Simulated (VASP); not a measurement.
# YAu (Pm-3m) in VASP: notebook

One crystal, YAu, is run at these levels: PBEsol; tasks: single point.

All numbers are computed with VASP 6.6.1; they aren't measurements. Logs are shortened: lines on timing, memory, paths and dates and some standing lists are left out, and cuts for length are marked.

### Step 1. The structure

Symmetry: Pm-3m, No. 221, cubic system. The conventional cell has a = 3.559 Å, b = 3.559 Å, c = 3.559 Å, α = 90.00°, β = 90.00°, γ = 90.00°. Around Y (site symmetry m-3m) lie 8 Au at 3.08 Å. Au (site symmetry m-3m) has 8 Y at 3.08 Å as nearest neighbours.

### Step 2. Single point, PBEsol

Input file INCAR:

```
SYSTEM = YAu
PREC = Accurate ; ENCUT = 520
EDIFF = 1E-6 ; ISMEAR = -1
SIGMA = 0.2 ; LREAL = .FALSE.
LASPH = .TRUE. ; NELM = 100
ALGO = Fast ; ISIF = 2
LWAVE = .FALSE. ; LCHARG = .FALSE.
GGA = PS ; NBANDS = 18
```

Input file KPOINTS:

```
Automatic mesh
0
G
  7 7 7
  0 0 0
```

Input file POSCAR:

```
YAu
1.0
    3.5590000000      0.0000000000      0.0000000000
    0.0000000000      3.5590000000      0.0000000000
    0.0000000000      0.0000000000      3.5590000000
Y Au
1 1
Direct
    0.5000000000      0.5000000000      0.5000000000
    0.0000000000      0.0000000000      0.0000000000
```

Potentials or basis: VASP PAW PBE potentials, release 64 (Y_sv, Au).

Launch:

```sh
cat potpaw_PBE.64/Y_sv/POTCAR potpaw_PBE.64/Au/POTCAR > POTCAR
mpirun -np 1 vasp_std > vasp.out
```

OUTCAR:

```text
SYSTEM = YAu
   PREC = Accurate
   ENCUT = 520
   EDIFF = 1E-6
   ISMEAR = -1
   LREAL = .FALSE.
   LASPH = .TRUE.
   NELM = 100
   ISIF = 2
   GGA = PS

 ion  position               nearest neighbor table
   1  0.500  0.500  0.500-   2 3.08   2 3.08   2 3.08   2 3.08   2 3.08   2 3.08   2 3.08   2 3.08

   2  0.000  0.000  0.000-   1 3.08   1 3.08   1 3.08   1 3.08   1 3.08   1 3.08   1 3.08   1 3.08

  LATTYP: Found a simple cubic cell.
 ALAT       =     3.5590000000

  Lattice vectors:

 A1 = (   3.5590000000,   0.0000000000,   0.0000000000)
 A2 = (   0.0000000000,   3.5590000000,   0.0000000000)
 A3 = (   0.0000000000,   0.0000000000,   3.5590000000)

Analysis of symmetry for initial positions (statically):
=====================================================================
 Subroutine PRICEL returns:
 Original cell was already a primitive cell.

 Routine SETGRP: Setting up the symmetry group for a
 simple cubic supercell.

 Subroutine GETGRP returns: Found 48 space group operations
 (whereof 48 operations were pure point group operations)
 out of a pool of 48 trial point group operations.

The static configuration has the point symmetry O_h .

Analysis of symmetry for dynamics (positions and initial velocities):
=====================================================================
 Subroutine PRICEL returns:
 Original cell was already a primitive cell.

 Routine SETGRP: Setting up the symmetry group for a
 simple cubic supercell.

 Subroutine GETGRP returns: Found 48 space group operations
 (whereof 48 operations were pure point group operations)
 out of a pool of 48 trial point group operations.

The dynamic configuration has the point symmetry O_h .

 Subroutine INISYM returns: Found 48 space group operations
 (whereof 48 operations are pure point group operations),
 and found     1 'primitive' translations

----------------------------------------------------------------------------------------

                                     Primitive cell

  volume of cell :      45.0800

  direct lattice vectors                    reciprocal lattice vectors
     3.559000000  0.000000000  0.000000000     0.280977803  0.000000000  0.000000000
     0.000000000  3.559000000  0.000000000     0.000000000  0.280977803  0.000000000
     0.000000000  0.000000000  3.559000000     0.000000000  0.000000000  0.280977803

  length of vectors
[... 75 lines left out ...]
   ENCUT  =  520.0 eV  38.22 Ry    6.18 a.u.   6.62  6.62  6.62*2*pi/ulx,y,z
   NELM   =    100;   NELMIN=  2; NELMDL= -5     # of ELM steps
   EDIFF  = 0.1E-05   stopping-criterion for ELM
   LREAL  =      F    real-space projection
   EDIFFG = 0.1E-04   stopping-criterion for IOM
   NSW    =      0    number of steps for IOM
   IBRION =     -1    ionic relax: 0-MD 1-quasi-New 2-CG
   NFREE  =      0    steps in history (QN), initial steepest desc. (CG)
   ISIF   =      2    stress and relaxation
   ISYM   =      2    0-nonsym 1-usesym 2-fastsym
   POTIM  = 0.5000    time-step for ionic-motion
   TEBEG  =    0.0;   TEEND  =   0.0 temperature during run
   PSTRESS=    0.0 pullay stress
   NELECT =      22.0000    total number of electrons
   NUPDOWN=      -1.0000    fix difference up-down
   EMIN   =  10.00;   EMAX   =-10.00  energy-range for DOS
   EFERMI =   0.00;   METHOD = LEGACY
   ISMEAR =    -1;   SIGMA  =   0.20  broadening in eV -4-tet -1-fermi 0-gaus
   EFERMI_NEDOS =   21; number of points for ismear=-14 and -15
   IALGO  =     68    algorithm
   IMIX   =      4    mixing-type and parameters
     AMIX     =   0.40;   BMIX     =  1.00
     AMIX_MAG =   1.60;   BMIX_MAG =  1.00
  volume/ion in A,a.u.               =      22.54       152.11
  Fermi-wavevector in a.u.,A,eV,Ry     =   1.288905  2.435678 22.603050  1.661277
  Thomas-Fermi vector in A             =   2.420831
   LORBIT       =      0    0 simple, 1 ext, 2 COOP (PROOUT), +10 PAW based schemes
   GGA     = PS    functional components
   LHFCALC =     F    Hartree Fock is set to
   AEXX    =    0.0000 exact exchange contribution
   IVDW    =     0    specifies the selected vdW correction
   LEPSILON=     F    determine dielectric tensor
   LRPA    =     F    only Hartree local field effects (RPA)
 non-spin polarized calculation
 RMM-DIIS sequential band-by-band and
  energy-cutoff  :      520.00
  volume of cell :       45.08
 maximum number of plane-waves:      1235
 NGX is ok and might be reduce to    28
   NGX = 13   NGY = 13   NGZ = 13

 number of electron      22.0000002 magnetization

 Free energy of the ion-electron system (eV)
  ---------------------------------------------------
  ext. energy  EPLUGINS =         0.00000000
  ---------------------------------------------------
  free energy    TOTEN  =       -12.56061147 eV

  energy without entropy =      -12.35338680  energy(sigma->0) =      -12.45699914

 E-fermi :   6.1907     XC(G=0): -11.2174

 val. band max:        6.0856482231   @ k =   0.4286   0.4286   0.0000
 cond. band min:       6.2179039680   @ k =   0.2857   0.1429   0.1429
 fundamental gap:      0.1322557449
 Fermi energy:         6.1907210063

 k-point     1 :       0.0000    0.0000    0.0000
  band No.  band energies     occupation
      1     -36.6589      2.00000
      2     -16.5293      2.00000
      3     -16.5293      2.00000
      4     -16.5293      2.00000
      5      -1.4153      2.00000
      6       0.5074      2.00000
[... 397 lines left out ...]
      5       1.0742      2.00000
      6       1.1780      2.00000
[... 10 lines left out ...]
     17      13.8759      0.00000
     18      13.8759      0.00000

------------------------ aborting loop because EDIFF is reached ----------------------------------------

  FORCE on cell =-STRESS in cart. coord.  units (eV):
  Direction    XX          YY          ZZ          XY          YZ          ZX
  --------------------------------------------------------------------------------------
  -------------------------------------------------------------------------------------
  Total       -0.2153873     -0.2153873     -0.2153873      0.0000000      0.0000000      0.0000000
  in kB       -7.6550280     -7.6550280     -7.6550280      0.0000000      0.0000000      0.0000000
  external PRESSURE =      -7.6550280 kB  Pullay stress =       0.0000000 kB

 VOLUME and BASIS-vectors are now :
 -----------------------------------------------------------------------------
  energy-cutoff  :      520.00
  volume of cell :       45.08
      direct lattice vectors                 reciprocal lattice vectors
     3.559000000  0.000000000  0.000000000     0.280977803  0.000000000  0.000000000
     0.000000000  3.559000000  0.000000000     0.000000000  0.280977803  0.000000000
     0.000000000  0.000000000  3.559000000     0.000000000  0.000000000  0.280977803

 POSITION                                       TOTAL-FORCE (eV/Angst)
 -----------------------------------------------------------------------------------
      1.77950      1.77950      1.77950         0.000000      0.000000      0.000000
      0.00000      0.00000      0.00000         0.000000      0.000000      0.000000
 -----------------------------------------------------------------------------------
    total drift:                               -0.000000      0.000000      0.000000

  FREE ENERGIE OF THE ION-ELECTRON SYSTEM (eV)
  ---------------------------------------------------
  free  energy   TOTEN  =       -12.5606114688 eV

  energy  without entropy=      -12.3533868028  energy(sigma->0) =      -12.45699914
```

OSZICAR:

```text
N       E                     dE             d eps       ncg     rms          rms(c)
DAV:   1     0.101936745121E+03    0.10194E+03   -0.11034E+04   728   0.117E+03
DAV:   2    -0.873674263339E+01   -0.11067E+03   -0.10747E+03   896   0.265E+02
DAV:   3    -0.133282159393E+02   -0.45915E+01   -0.45480E+01   982   0.407E+01
DAV:   4    -0.134601125315E+02   -0.13190E+00   -0.13151E+00   900   0.601E+00
DAV:   5    -0.134630774467E+02   -0.29649E-02   -0.29645E-02   900   0.736E-01    0.342E+01
RMM:   6    -0.127073866149E+02    0.75569E+00   -0.18000E+00   730   0.815E+00    0.181E+01
RMM:   7    -0.125630652204E+02    0.14432E+00   -0.40709E-01   818   0.361E+00    0.686E+00
RMM:   8    -0.125654714197E+02   -0.24062E-02   -0.14061E-01   927   0.239E+00    0.149E+00
RMM:   9    -0.125608746444E+02    0.45968E-02   -0.38695E-02   854   0.129E+00    0.106E+00
RMM:  10    -0.125605391294E+02    0.33552E-03   -0.75540E-03   967   0.449E-01    0.183E-01
RMM:  11    -0.125620761172E+02   -0.15370E-02   -0.40090E-03  1011   0.314E-01    0.944E-01
RMM:  12    -0.125606291510E+02    0.14470E-02   -0.16111E-03   857   0.349E-01    0.158E-01
RMM:  13    -0.125606209250E+02    0.82260E-05   -0.20057E-04   975   0.101E-01    0.134E-01
RMM:  14    -0.125606151443E+02    0.57808E-05   -0.59320E-05   974   0.401E-02    0.779E-02
RMM:  15    -0.125606096805E+02    0.54637E-05   -0.49062E-05   915   0.450E-02    0.743E-03
RMM:  16    -0.125606109650E+02   -0.12844E-05   -0.10526E-05   738   0.134E-02    0.506E-03
RMM:  17    -0.125606114688E+02   -0.50387E-06   -0.48778E-06   512   0.586E-03
   1 F= -.12560611E+02 E0= -.12456999E+02  d E =-.207225E+00
```

stdout:

```text
POSCAR found type information on POSCAR Y Au
 POSCAR found :  2 types and       2 ions
 scaLAPACK will be used
 -----------------------------------------------------------------------------
|                                                                             |
|                                                                             |
|     You enforced a specific xc type in the INCAR file but a different       |
|     I HOPE YOU KNOW WHAT YOU ARE DOING!                                     |
|                                                                             |
 -----------------------------------------------------------------------------

 LDA part: xc-table for (Slater+PW92), standard interpolation
 POSCAR, INCAR and KPOINTS ok, starting setup
 FFT: planning ... GRIDC
 FFT: planning ... GRID_SOFT
 FFT: planning ... GRID
 WAVECAR not read
 entering main loop
```

Run time: 13 s. Hardware: 1 thread of Intel Xeon 6975P-C (Granite Rapids), shared host; peak memory 0.17 GiB.

Results:

```
Free energy            : -12.5606 eV
Pressure               : -0.8 GPa
Band gap on the k mesh : none (metal or under the smearing width)
```

Caveat: the PAW data sets were made with another functional, which shifts forces and pressure a little. The run has no spin-orbit coupling, so splittings on Au are missing.

### Step 3. Single point, PBEsol

Input file INCAR:

```
SYSTEM = YAu
PREC = Accurate
ENCUT = 520
EDIFF = 1E-6
ISMEAR = -1
SIGMA = 0.1
LREAL = .False.
LASPH = .True.
NELM = 100
ALGO = Normal
ISIF = 2
LWAVE = .False.
LCHARG = .False.
GGA = PS
NBANDS = 18
```

Input file KPOINTS:

```
Automatic mesh
0
Gamma
  7 7 7
  0 0 0
```

POSCAR is that of step 2.

Potentials or basis: VASP PAW PBE potentials, release 64 (Y_sv, Au).

Launch:

```sh
cat potpaw_PBE.64/Y_sv/POTCAR potpaw_PBE.64/Au/POTCAR > POTCAR
mpirun -np 1 vasp_std > vasp.out
```

Run time: 8.8 s. Hardware: 1 thread of Intel Xeon 6975P-C (Granite Rapids), shared host; peak memory 0.17 GiB.

Results (log left out):

| Item | Value |
| --- | --- |
| Free energy | -12.4793 eV |
| Pressure | -0.8 GPa |
| Band gap on the k mesh | none (metal or under the smearing width) |

Levels at points of the mesh, in eV from the Fermi level:
| k point | band 9 | band 10 | band 11 | band 12 | band 13 | band 14 |
| --- | --- | --- | --- | --- | --- | --- |
| (0.00, 0.00, 0.00) | -4.44 | -4.44 | 0.92 | 0.92 | 4.53 | 4.53 |

Caveat: the PAW data sets were made with another functional, which shifts forces and pressure a little.
